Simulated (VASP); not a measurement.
**TiSi2: Si into a neighbouring Si vacancy**

Wanted: the minimum-energy path in TiSi2 for this move: Si into a neighbouring Si vacancy. The start is a computed cell from the Materials Project.

Method: PBEsol; plane waves and PAW (Ti, Si), in VASP 6.6.1.

This is a report of a sequence of runs, with most program output left out.

**1. The host crystal**

It takes space group Fddd (No. 70, orthorhombic). Conventional cell: a = 4.779 Å, b = 8.235 Å, c = 8.526 Å, α = 90.00°, β = 90.00°, γ = 90.00°. Ti has 10 Si at 2.55 to 2.78 Å nearest. Nearest to Si lie 5 Si at 2.52 to 2.79 Å and 5 Ti at 2.55 to 2.78 Å. Farther neighbours are not listed.

As a file:

```cif
data_structure
_symmetry_space_group_name_H-M 'Fddd:1'
_symmetry_Int_Tables_number 70
_cell_length_a 4.7790
_cell_length_b 8.2350
_cell_length_c 8.5258
_cell_angle_alpha 90.000
_cell_angle_beta 90.000
_cell_angle_gamma 90.000
_cell_volume 335.54
loop_
_atom_site_label
_atom_site_type_symbol
_atom_site_symmetry_multiplicity
_atom_site_Wyckoff_symbol
_atom_site_fract_x
_atom_site_fract_y
_atom_site_fract_z
_atom_site_occupancy
Ti1 Ti 8 b 0.75000 0.25000 0.25000 1
Si1 Si 16 f 0.75000 0.91257 0.25000 1
```

**2. Relax the host**

First cell and atoms are relaxed at a raised cutoff, so that later runs start from this functional's own cell.

The input, INCAR:

```
SYSTEM = TiSi2
PREC = Accurate
ENCUT = 350
EDIFF = 1E-06
NELM = 120
ISMEAR = 0
SIGMA = 0.1
LREAL = .FALSE.
ALGO = Normal
GGA = PS
NBANDS = 18
LASPH = .TRUE.
LORBIT = 11
LWAVE = .FALSE.
LCHARG = .FALSE.
KPAR = 3
IBRION = 2
NSW = 40
ISIF = 3
EDIFFG = -0.02
POTIM = 0.4
```

The input, POSCAR:

```
TiSi2
1.0
    0.0000000000      4.1175163063      4.2628978354
    2.3895119538      0.0000000000      4.2628978354
    2.3895119538      4.1175163063      0.0000000000
Ti Si
2 4
Direct
    0.7500000000      0.7500000000      0.7500000000
    0.5000000000      0.5000000000      0.5000000000
    0.4125656100      0.0874343900      0.4125656100
    0.0874343900      0.4125656100      0.0874343900
    0.1625656100      0.8374343900      0.1625656100
    0.8374343900      0.1625656100      0.8374343900
```

The input, KPOINTS:

```
Automatic mesh
0
Gamma
5 5 5
0 0 0
```

PAW data sets: Ti and Si (PBE family, release 64).

The run is started by

```bash
> mpirun -np 3 vasp_std
```

The job ended after 18 s (3 MPI ranks of AMD EPYC 9R45, shared host; peak memory 0.5 GiB; 50 s of CPU time).

The k-mesh is coarse for a metal. The PAW data sets were made with PBE, which is usual practice but a small mismatch for other functionals. The data set Ti keeps the semicore shell frozen, which is cheaper and a little less accurate. The run keeps the 8 symmetry operations of its start, so it cannot find a distortion of lower symmetry.

The steps of the relaxation:

| step | energy less that of the first step (eV) | largest force (eV/Å) | pressure (GPa) | volume (Å³) |
| --- | --- | --- | --- | --- |
| 1 | 0.0000 | 0.0058 | -1.80 | 83.88 |
| 2 | -0.0098 | 0.0074 | 0.82 | 82.37 |
| 3 | -0.0104 | 0.0070 | 0.33 | 82.64 |
| 4 | -0.0110 | 0.0126 | -0.07 | 82.80 |

| conventional cell, symmetrised | before | after | change |
| --- | --- | --- | --- |
| a (Å) | 4.779 | 4.748 | -0.7 % |
| b (Å) | 8.235 | 8.159 | -0.9 % |
| c (Å) | 8.526 | 8.550 | +0.3 % |
| volume (Å³/atom) | 13.98 | 13.80 | -1.3 % |

The relaxed structure:

```xyz
6
Lattice="0.0000 4.0793 4.2750 2.3738 0.0000 4.2750 2.3738 4.0793 0.0000" Properties=species:S:1:pos:R:3 pbc="T T T"
Ti    3.5608    6.1190    6.4125
Ti    2.3738    4.0793    4.2750
Si    1.1869    3.3655    2.1375
Si    1.1869    0.7138    2.1375
Si    2.3738    1.3259    4.2750
Si    2.3738    6.8328    4.2750
```

Numbers from this step:

| Quantity | Value |
| --- | --- |
| electronic cycles | 30 |
| electrons | 24 |
| free energy (TOTEN) | -43.51 eV |
| energy at zero smearing | -43.50 eV |
| Fermi energy | 7.963 eV |
| metallic | yes |

The run ended after 4 ionic steps, 0.011 eV below its first step, once forces and stress met EDIFFG = -0.02.

**3. Relax the start**

System of this step: Ti8Si15. The cell holds 23 atoms: 8 Ti and 15 Si. Its edges and angles: a = 5.909 Å, b = 9.780 Å, c = 9.439 Å, α = 75.9°, β = 53.4°, γ = 50.8°. It derives from TiSi2. Nearest the centre at fractional (0.625, 0.062, 0.062): Si21 at 1.24 Å, Ti5 at 2.30 Å, Ti4 at 2.30 Å, Si12 at 2.64 Å, Si18 at 2.66 Å, Si14 at 2.69 Å, Si16 at 2.70 Å, Ti6 at 3.29 Å.

A path needs two true minima; the start is relaxed with symmetry off.

The input, INCAR:

```
SYSTEM = Ti8Si15
PREC = Normal
ENCUT = 280
EDIFF = 1E-05
NELM = 120
ISMEAR = 1
SIGMA = 0.15
LREAL = Auto
ALGO = Fast
GGA = PS
NBANDS = 69
LASPH = .TRUE.
LORBIT = 11
LWAVE = .FALSE.
LCHARG = .FALSE.
KPAR = 3
IBRION = 2
NSW = 60
ISIF = 2
EDIFFG = -0.05
POTIM = 0.4
MAXMIX = 40
ISYM = 0
```

The input, POSCAR:

```
Ti8Si15
1.0
    0.0000000000      4.0793105286      4.2750034152
    4.7476752702      0.0000000000      8.5500068304
    4.7476752702      8.1586210572      0.0000000000
Ti Si
8 15
Direct
    0.7513312581      0.3751073226      0.3763484813
    0.7587531993      0.3716675506      0.8728427849
    0.7545393128      0.8735831438      0.3741548934
    0.7501094749      0.8762241223      0.8750149367
    0.5015752575      0.2480846077      0.2488130147
    0.4968905734      0.2508706045      0.7516520879
    0.5026824246      0.7486778337      0.2480283080
    0.5066881714      0.7490108231      0.7498281754
    0.4188907475      0.0401458029      0.6984331864
    0.4153198697      0.5428484201      0.2053730656
    0.3999784073      0.5491275104      0.7097940716
    0.0820217161      0.2105401662      0.0480651890
    0.0860076674      0.2073878963      0.5404468065
    0.0824245775      0.7071895216      0.0432697100
    0.0852483831      0.7071459373      0.5425505722
    0.1610099753      0.4183107054      0.0820915254
    0.1629431847      0.4192789293      0.5832222866
    0.1665767543      0.9155386646      0.0810144685
    0.1583174645      0.9229803705      0.5807231708
    0.8337797984      0.0823758335      0.4175396473
    0.8356340173      0.0798854771      0.9203424334
    0.8415530787      0.5781316495      0.4172034440
    0.8345037074      0.5788913368      0.9221007512
```

KPOINTS is that of step 2.

The run is started by

```bash
> mpirun -np 3 vasp_std
```

The job ended after 7.2 min (3 MPI ranks; peak memory 1.3 GiB).

Relaxation path:

| step | energy less that of the first step (eV) | largest force (eV/Å) |
| --- | --- | --- |
| 1 | 0.0000 | 0.5484 |
| 2 | -0.0845 | 0.3197 |
| 3 | -0.1073 | 0.2864 |
| 4 | -0.1258 | 0.1022 |
| 5 | -0.1296 | 0.0879 |
| 6 | -0.1328 | 0.0643 |
| 7 | -0.1342 | 0.0647 |
| 8 | -0.1356 | 0.0339 |

The atoms that moved most (Å):

| atom | dx | dy | dz | length |
| --- | --- | --- | --- | --- |
| Si9 | 0.054 | 0.022 | 0.001 | 0.058 |
| Si11 | -0.045 | 0.032 | 0.003 | 0.056 |
| Si12 | -0.042 | 0.034 | -0.012 | 0.055 |
| Si14 | 0.042 | -0.015 | 0.028 | 0.052 |
| Si21 | 0.000 | 0.010 | 0.046 | 0.047 |
| Ti2 | 0.032 | -0.031 | 0.001 | 0.044 |
| Si13 | -0.036 | -0.014 | -0.020 | 0.043 |
| Ti7 | 0.038 | -0.011 | 0.009 | 0.040 |

The relaxed structure:

```xyz
23
Lattice="0.0000 4.0793 4.2750 4.7477 0.0000 8.5500 4.7477 8.1586 0.0000" Properties=species:S:1:pos:R:3 pbc="T T T"
Ti    3.5561    6.1319    6.4047
Ti    5.9401   10.1856    6.4222
Ti    5.9301    6.1001   10.6746
Ti    8.3058   10.2014   10.6904
Ti    2.3519    4.0617    4.2662
Ti    4.7534    8.1674    4.2677
Ti    4.7696    4.0630    8.5589
Ti    7.1107    8.1705    8.5489
Si    3.5604    7.4292    2.1355
Si    3.5589    3.3702    6.4157
Si    5.9315    7.4549    6.4084
Si    1.1855    0.7606    2.1390
Si    3.5149    4.7462    2.1212
Si    3.6045    0.6747    6.4272
Si    5.9340    4.7790    6.4083
Si    2.3674    1.3555    4.2667
Si    4.7247    5.4260    4.2691
Si    4.7643    1.3212    8.5519
Si    7.1217    5.3904    8.5575
Si    2.3658    6.8377    4.2518
Si    4.7485   10.9274    4.3009
Si    4.7508    6.8228    8.5464
Si    7.1204   10.9109    8.5486
```

Numbers from this step:

```yaml
electronic_cycles: 59
electrons: 92
free_energy_toten: -165.3333 eV
energy_at_zero_smearing: -165.3361 eV
fermi_energy: 7.459 eV
```

The run ended after 8 ionic steps, 0.136 eV below its first step, once the forces on the free atoms met EDIFFG = -0.05.

**4. Relax the end**

The end state is relaxed in the same way, so that both ends share their errors.

INCAR is that of step 3.

The input, POSCAR:

```
Ti8Si15
1.0
    0.0000000000      4.0793105286      4.2750034152
    4.7476752702      0.0000000000      8.5500068304
    4.7476752702      8.1586210572      0.0000000000
Ti Si
8 15
Direct
    0.7512344920      0.3736867853      0.3773848470
    0.7558525312      0.3726665913      0.8739177809
    0.7419135150      0.8755770037      0.3781969826
    0.7511841508      0.8762215461      0.8733150238
    0.4923907486      0.2510089248      0.2498067706
    0.4964456891      0.2502795113      0.7534435278
    0.5021923766      0.7499994935      0.2499960883
    0.4967156796      0.7514203397      0.7522709077
    0.4109225876      0.0392735541      0.7096360255
    0.4098401242      0.5417457909      0.2076701113
    0.4115281368      0.5462533447      0.7051486619
    0.0925112432      0.2065954723      0.0428754599
    0.0801885972      0.2063634384      0.5452496861
    0.0782209399      0.7092788531      0.0481074319
    0.0884071162      0.7077897555      0.5428179401
    0.1607285271      0.4179642063      0.0821787192
    0.1595543997      0.4217804350      0.5801976619
    0.1465829963      0.9209395491      0.0854801718
    0.1638151813      0.9157510665      0.5868475895
    0.8422365855      0.0769151085      0.4178162254
    0.4150320290      0.0437284338      1.2041398892
    0.8394663523      0.5798538808      0.4184387472
    0.8380417986      0.5787559453      0.9176858032
```

KPOINTS is that of step 3.

The run is started by

```bash
> mpirun -np 3 vasp_std
```

Run time: 8.9 min. Hardware: 3 MPI ranks; peak memory 1.3 GiB; 23 min of CPU time.

The steps of the relaxation:

| step | energy less that of the first step (eV) | largest force (eV/Å) |
| --- | --- | --- |
| 1 | 0.0000 | 0.7614 |
| 2 | -0.1075 | 0.3538 |
| 3 | -0.1326 | 0.2378 |
| 4 | -0.1479 | 0.1533 |
| 5 | -0.1524 | 0.0974 |
| 6 | -0.1561 | 0.0602 |
| 7 | -0.1570 | 0.0601 |
| 8 | -0.1581 | 0.0337 |

The atoms that moved most (Å):

| atom | dx | dy | dz | length |
| --- | --- | --- | --- | --- |
| Si9 | 0.013 | -0.031 | 0.058 | 0.067 |
| Si16 | -0.041 | 0.035 | -0.007 | 0.055 |
| Si19 | 0.042 | -0.002 | 0.028 | 0.051 |
| Si18 | -0.027 | -0.018 | 0.037 | 0.050 |
| Si21 | 0.007 | -0.007 | -0.045 | 0.046 |
| Si14 | -0.026 | -0.029 | 0.013 | 0.041 |
| Ti4 | 0.025 | 0.025 | -0.018 | 0.039 |
| Si17 | -0.008 | 0.033 | -0.019 | 0.039 |

Final coordinates:

```xyz
23
Lattice="0.0000 4.0793 4.2750 4.7477 0.0000 8.5500 4.7477 8.1586 0.0000" Properties=species:S:1:pos:R:3 pbc="T T T"
Ti    3.5730    6.1070    6.4038
Ti    5.9114   10.2134    6.3932
Ti    5.9308    6.1108   10.6828
Ti    8.3315   10.2140   10.6855
Ti    2.3759    4.0742    4.2628
Ti    4.7558    8.1756    4.2774
Ti    4.7443    4.0933    8.5299
Ti    7.1263    8.1454    8.5459
Si    3.5687    7.4349    2.1503
Si    3.5649    3.3679    6.4023
Si    5.9349    7.4545    6.4045
Si    1.1704    0.7167    2.1271
Si    3.5617    4.8050    2.1188
Si    3.5698    0.6824    6.4115
Si    5.9596    4.7736    6.4093
Si    2.3332    1.3610    4.2532
Si    4.7486    5.4177    4.2698
Si    4.7507    1.2774    8.5380
Si    7.1760    5.4539    8.5581
Si    2.3761    6.8480    4.2681
Si    5.9319   11.5097    2.1035
Si    4.7525    6.8210    8.5422
Si    7.1267   10.9071    8.5349
```

This step gave:

| Property | Result |
| --- | --- |
| electronic cycles | 64 |
| free energy (TOTEN) | -165.3334 eV |
| energy at zero smearing | -165.3362 eV |
| Fermi energy | 7.458 eV |

The run ended after 8 ionic steps, 0.158 eV below its first step, once the forces on the free atoms met EDIFFG = -0.05.

[end of part 1 of 2]

[Lines on the potential files, build, host, timing and source positions are cut from VASP's logs without a mark.]

[Logs are printed without paths, hosts, clocks, repeated set-up lines and the standing remarks that a program may print on its own settings, such as how far it seeks lower states.]

[Hosts, paths, dates, database ids (printed as entryN), source tags and the programs' standing remarks are cut or masked in the printed files.]

[Runs that stopped without an error message from VASP are left out.]
